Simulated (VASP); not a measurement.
# NbCo2 (Fd-3m) in VASP: relaxation of cell and atoms with PBEsol+D3(BJ)

Aim: the relaxation of cell and atoms of NbCo2 with PBEsol+D3(BJ).

All numbers are computed with VASP 6.6.1; they aren't measurements. Logs are shortened: lines on timing, memory, paths and dates and some standing lists are left out, and cuts for length are marked.

## 1. The cell of the first run

It takes space group Fd-3m (No. 227, cubic). The conventional cell has a = 6.774 Å, b = 6.774 Å, c = 6.774 Å, α = 90.00°, β = 90.00°, γ = 90.00°. Within 3.7 Å of Nb (site symmetry -43m) lie 12 Co at 2.81 Å and 4 Nb at 2.93 Å. Co (site symmetry -3m) has 6 Co at 2.39 Å and 6 Nb at 2.81 Å within 3.2 Å.

## 2. Relaxation of cell and atoms, PBEsol+D3(BJ), collinear spin, ferromagnetic start

INCAR reads:

```
ALGO     = Normal         # electronic algorithm
EDIFF    = 1E-6           # SCF threshold, eV
EDIFFG   = -0.005         # ionic threshold
ENCUT    = 600            # plane-wave cutoff, eV
GGA      = PS             # functional
IBRION   = 2              # ionic algorithm
ISIF     = 3              # what is computed and relaxed
ISMEAR   = 0              # smearing method
ISPIN    = 2              # spin polarisation
IVDW     = 12             # dispersion correction
LASPH    = T              # aspherical terms in the spheres
LCHARG   = F              # write CHGCAR
LMAXMIX  = 4              # l up to which the mixer works
LORBIT   = 11             # projections on sites
LREAL    = F              # projectors in reciprocal space
LWAVE    = F              # write WAVECAR
MAGMOM   = 0 0 3 3 3 3    # initial moments
NELM     = 150            # most SCF steps
NSW      = 80             # ionic steps
PREC     = Accurate       # precision mode
SIGMA    = 0.1            # smearing width, eV
```

KPOINTS reads:

```
k-points
0
Gamma
  8 8 8
```

POSCAR reads:

```
NbCo2
1.0
    0.0000000000      3.3870000000      3.3870000000
    3.3870000000      0.0000000000      3.3870000000
    3.3870000000      3.3870000000      0.0000000000
Nb Co
2 4
Direct
    0.0000000000      0.0000000000      0.0000000000
    0.2500000000      0.2500000000      0.2500000000
    0.6250000000      0.6250000000      0.6250000000
    0.1250000000      0.6250000000      0.6250000000
    0.6250000000      0.6250000000      0.1250000000
    0.6250000000      0.1250000000      0.6250000000
```

Potentials or basis: VASP PAW PBE potentials, release 64 (Nb_sv, Co).

Run with:

```bash
cat potpaw_PBE.64/Nb_sv/POTCAR potpaw_PBE.64/Co/POTCAR > POTCAR
mpirun -np 1 vasp_std > vasp.out
```

OUTCAR:

```text
EDIFF = 1E-6
   EDIFFG = -0.005
   ENCUT = 600
   GGA = PS
   IBRION = 2
   ISIF = 3
   ISMEAR = 0
   ISPIN = 2
   IVDW = 12
   LASPH = T
   LORBIT = 11
   LREAL = F
   NELM = 150
   NSW = 80
   PREC = Accurate
 IVDW          = 12

 ion  position               nearest neighbor table
   1  0.000  0.000  0.000-   3 2.81   5 2.81   6 2.81   3 2.81   4 2.81   5 2.81   3 2.81   4 2.81
                             6 2.81   4 2.81   5 2.81   6 2.81   2 2.93   2 2.93   2 2.93   2 2.93
   2  0.250  0.250  0.250-   4 2.81   5 2.81   6 2.81   3 2.81   4 2.81   6 2.81   3 2.81   4 2.81
                             5 2.81   3 2.81   5 2.81   6 2.81   1 2.93   1 2.93   1 2.93   1 2.93
   3  0.625  0.625  0.625-   4 2.39   5 2.39   6 2.39   5 2.39   6 2.39   4 2.39   1 2.81   2 2.81
                             1 2.81   2 2.81   1 2.81   2 2.81
   4  0.125  0.625  0.625-   3 2.39   5 2.39   6 2.39   3 2.39   5 2.39   6 2.39   2 2.81   1 2.81
                             1 2.81   2 2.81   2 2.81   1 2.81
   5  0.625  0.625  0.125-   3 2.39   3 2.39   4 2.39   6 2.39   6 2.39   4 2.39   1 2.81   2 2.81
                             1 2.81   2 2.81   1 2.81   2 2.81
   6  0.625  0.125  0.625-   3 2.39   5 2.39   3 2.39   4 2.39   5 2.39   4 2.39   2 2.81   1 2.81
                             2 2.81   2 2.81   1 2.81   1 2.81

  LATTYP: Found a face centered cubic cell.
 ALAT       =     6.7740000000

  Lattice vectors:

 A1 = (   0.0000000000,   3.3870000000,   3.3870000000)
 A2 = (   3.3870000000,   0.0000000000,   3.3870000000)
 A3 = (   3.3870000000,   3.3870000000,   0.0000000000)

Analysis of symmetry for initial positions (statically):
=====================================================================
 Subroutine PRICEL returns:
 Original cell was already a primitive cell.

 Routine SETGRP: Setting up the symmetry group for a
 face centered cubic supercell.

 Subroutine GETGRP returns: Found 48 space group operations
 (whereof 24 operations were pure point group operations)
 out of a pool of 48 trial point group operations.

The static configuration has the point symmetry T_d .
 The point group associated with its full space group is O_h .

Analysis of symmetry for dynamics (positions and initial velocities):
=====================================================================
 Subroutine PRICEL returns:
 Original cell was already a primitive cell.

 Routine SETGRP: Setting up the symmetry group for a
 face centered cubic supercell.

 Subroutine GETGRP returns: Found 48 space group operations
 (whereof 24 operations were pure point group operations)
 out of a pool of 48 trial point group operations.

The dynamic configuration has the point symmetry T_d .
 The point group associated with its full space group is O_h .

Analysis of structural, dynamic, and magnetic symmetry:
=====================================================================
 Subroutine PRICEL returns:
[... 132 lines left out ...]
   EFERMI =   0.00;   METHOD = LEGACY
   ISMEAR =     0;   SIGMA  =   0.10  broadening in eV -4-tet -1-fermi 0-gaus
   EFERMI_NEDOS =   21; number of points for ismear=-14 and -15
   IALGO  =     38    algorithm
   IMIX   =      4    mixing-type and parameters
     AMIX     =   0.40;   BMIX     =  1.00
     AMIX_MAG =   1.60;   BMIX_MAG =  1.00
  volume/ion in A,a.u.               =      12.95        87.40
  Fermi-wavevector in a.u.,A,eV,Ry     =   1.518379  2.869320 31.367890  2.305475
  Thomas-Fermi vector in A             =   2.627508
   LORBIT       =     11    0 simple, 1 ext, 2 COOP (PROOUT), +10 PAW based schemes
   GGA     = PS    functional components
   LHFCALC =     F    Hartree Fock is set to
   AEXX    =    0.0000 exact exchange contribution
   IVDW    =    12    specifies the selected vdW correction
   LEPSILON=     F    determine dielectric tensor
   LRPA    =     F    only Hartree local field effects (RPA)
 conjugate gradient relaxation of ions
 spin polarized calculation
 Gauss-broadening in eV      SIGMA  =   0.10
  energy-cutoff  :      600.00
  volume of cell :       77.71
 maximum number of plane-waves:      2637
 NGX is ok and might be reduce to    40
   NGX = 19   NGY = 19   NGZ = 19

--------------------------------------- Ionic step        1  -------------------------------------------

 number of electron      62.0000000 magnetization      12.0000000

 number of electron      62.0000003 magnetization       0.7939129

 Free energy of the ion-electron system (eV)
  ---------------------------------------------------
  ext. energy  EPLUGINS =         0.00000000
  ---------------------------------------------------
  free energy    TOTEN  =       -53.86590244 eV

  energy without entropy =      -53.81568683  energy(sigma->0) =      -53.84079464

------------------------ aborting loop because EDIFF is reached ----------------------------------------

 Edisp (eV)   -3.08329

 E8    (eV) :    -2.1131
[... 263 lines left out ...]
 number of electron      62.0000006 magnetization      -0.0000004

 number of electron      62.0000006 magnetization       0.0000007

 Free energy of the ion-electron system (eV)
  ---------------------------------------------------
  ext. energy  EPLUGINS =         0.00000000
  ---------------------------------------------------
  free energy    TOTEN  =       -54.02827766 eV

  energy without entropy =      -53.98665561  energy(sigma->0) =      -54.00746663

 E-fermi :  12.3779     XC(G=0): -13.8079

 val. band max:       12.3673335343   @ k =  -0.3750   0.1250   0.0000
 cond. band min:      12.4399066871   @ k =   0.3750   0.2500   0.1250
 fundamental gap:      0.0725731528
 Fermi energy:        12.3778811021

 spin component 1

 k-point     1 :       0.0000    0.0000    0.0000
  band No.  band energies     occupation
      1     -42.5025      1.00000
      2     -42.2782      1.00000
      3     -18.7800      1.00000
      4     -18.7800      1.00000
      5     -18.7800      1.00000
      6     -18.2822      1.00000
[... 1093 lines left out ...]
     42      16.9389      0.00000
     43      18.0800      0.00000

 [... further k-points ...]

 spin component 2

 k-point     1 :       0.0000    0.0000    0.0000
  band No.  band energies     occupation
      1     -42.5025      1.00000
      2     -42.2782      1.00000
      3     -18.7800      1.00000
      4     -18.7800      1.00000
      5     -18.7800      1.00000
      6     -18.2822      1.00000
[... 1132 lines left out ...]
  FREE ENERGIE OF THE ION-ELECTRON SYSTEM (eV)
  ---------------------------------------------------
  free  energy   TOTEN  =       -57.4001446689 eV

  energy  without entropy=      -57.3585226266  energy(sigma->0) =      -57.37933365

 reached required accuracy - stopping structural energy minimisation

 total charge

# of ion       s       p       d       tot
------------------------------------------
    1        2.225   6.038   2.415  10.678
    2        2.225   6.038   2.415  10.678
    3        0.566   0.652   7.364   8.582
    4        0.566   0.652   7.364   8.582
    5        0.566   0.652   7.364   8.582
    6        0.566   0.652   7.364   8.582
--------------------------------------------------
tot          6.714  14.684  34.287  55.685

 magnetization (x)

# of ion       s       p       d       tot
------------------------------------------
    1       -0.000   0.000  -0.000  -0.000
    2       -0.000   0.000  -0.000  -0.000
    3       -0.000   0.000   0.000   0.000
    4       -0.000   0.000   0.000   0.000
    5       -0.000   0.000   0.000   0.000
    6       -0.000   0.000   0.000   0.000
--------------------------------------------------
tot         -0.000   0.000  -0.000  -0.000
```

OSZICAR:

```text
N       E                     dE             d eps       ncg     rms          rms(c)
DAV:   1     0.740261265802E+03    0.74026E+03   -0.30955E+04  4988   0.202E+03
DAV:   2     0.255779957028E+02   -0.71468E+03   -0.68101E+03  4988   0.529E+02
DAV:   3    -0.506907291230E+02   -0.76269E+02   -0.69190E+02  5912   0.196E+02
DAV:   4    -0.605976819131E+02   -0.99070E+01   -0.95944E+01  8564   0.523E+01
[... 82 lines left out ...]
DAV:   3    -0.540283314366E+02    0.58296E-02   -0.10177E-02  6594   0.119E+00    0.726E-02
DAV:   4    -0.540282875077E+02    0.43929E-04   -0.63355E-04  7320   0.150E-01    0.445E-02
DAV:   5    -0.540282725915E+02    0.14916E-04   -0.54726E-05  8715   0.457E-02    0.159E-02
DAV:   6    -0.540282769470E+02   -0.43555E-05   -0.16128E-05  8670   0.241E-02    0.134E-02
DAV:   7    -0.540282776552E+02   -0.70826E-06   -0.38917E-06  4802   0.195E-02
   7 F= -.57400145E+02 E0= -.57379334E+02  d E =-.538797E-04  mag=     0.0000
```

Run time: 13 min. Hardware: 1 thread of Intel Xeon 6975P-C (Granite Rapids), shared host; peak memory 0.41 GiB.

Results:

- Free energy: -57.4001 eV
- Relaxed volume: 11.85 Å³/atom
- Relaxed cell: a = 4.650 Å, b = 4.650 Å, c = 4.650 Å, α = 60.00°, β = 60.00°, γ = 60.00°
- Space group after relaxing (to 0.1 Å): Fd-3m (No. 227)
- Energy gained by relaxing: 75.2 meV/atom
- Ionic steps: 7
- Pressure after relaxing: 0.0 GPa
- Band gap on the k mesh: zero (filled and empty bands overlap)
- Net moment: 0.00 μB per cell
- Valence electrons inside the program's atomic spheres: Nb 10.68; Co 8.58
- Dispersion energy per atom: -0.562 eV

The path:
| step | energy change (eV) | largest force (eV/Å) | pressure (GPa) | volume (Å³) |
| --- | --- | --- | --- | --- |
| 1 | 0.0000 | 0.0000 | -20.14 | 77.71 |
| 2 | 1.2586 | 0.0000 | 60.99 | 60.80 |
| 3 | -0.4497 | 0.0000 | -1.23 | 71.43 |
| 4 | -0.4509 | 0.0000 | -0.25 | 71.17 |
| 5 | -0.4509 | 0.0000 | 0.22 | 71.04 |
| 6 | -0.4509 | 0.0000 | -0.30 | 71.19 |
| 7 | -0.4510 | 0.0000 | 0.02 | 71.11 |

Final structure:
```xyz
6
Lattice="0.0000 3.2882 3.2882 3.2882 0.0000 3.2882 3.2882 3.2882 0.0000" Properties=species:S:1:pos:R:3 pbc="T T T"
Nb    0.0000    0.0000    0.0000
Nb    1.6441    1.6441    1.6441
Co    4.1103    4.1103    4.1103
Co    4.1103    2.4662    2.4662
Co    2.4662    2.4662    4.1103
Co    2.4662    4.1103    2.4662
```

Caveat: the moments typed at the start vanished in this run; the PAW data sets were made with another functional, which shifts forces and pressure a little.

The gap in the log of VASP goes by the Fermi energy; the results here count the filled bands.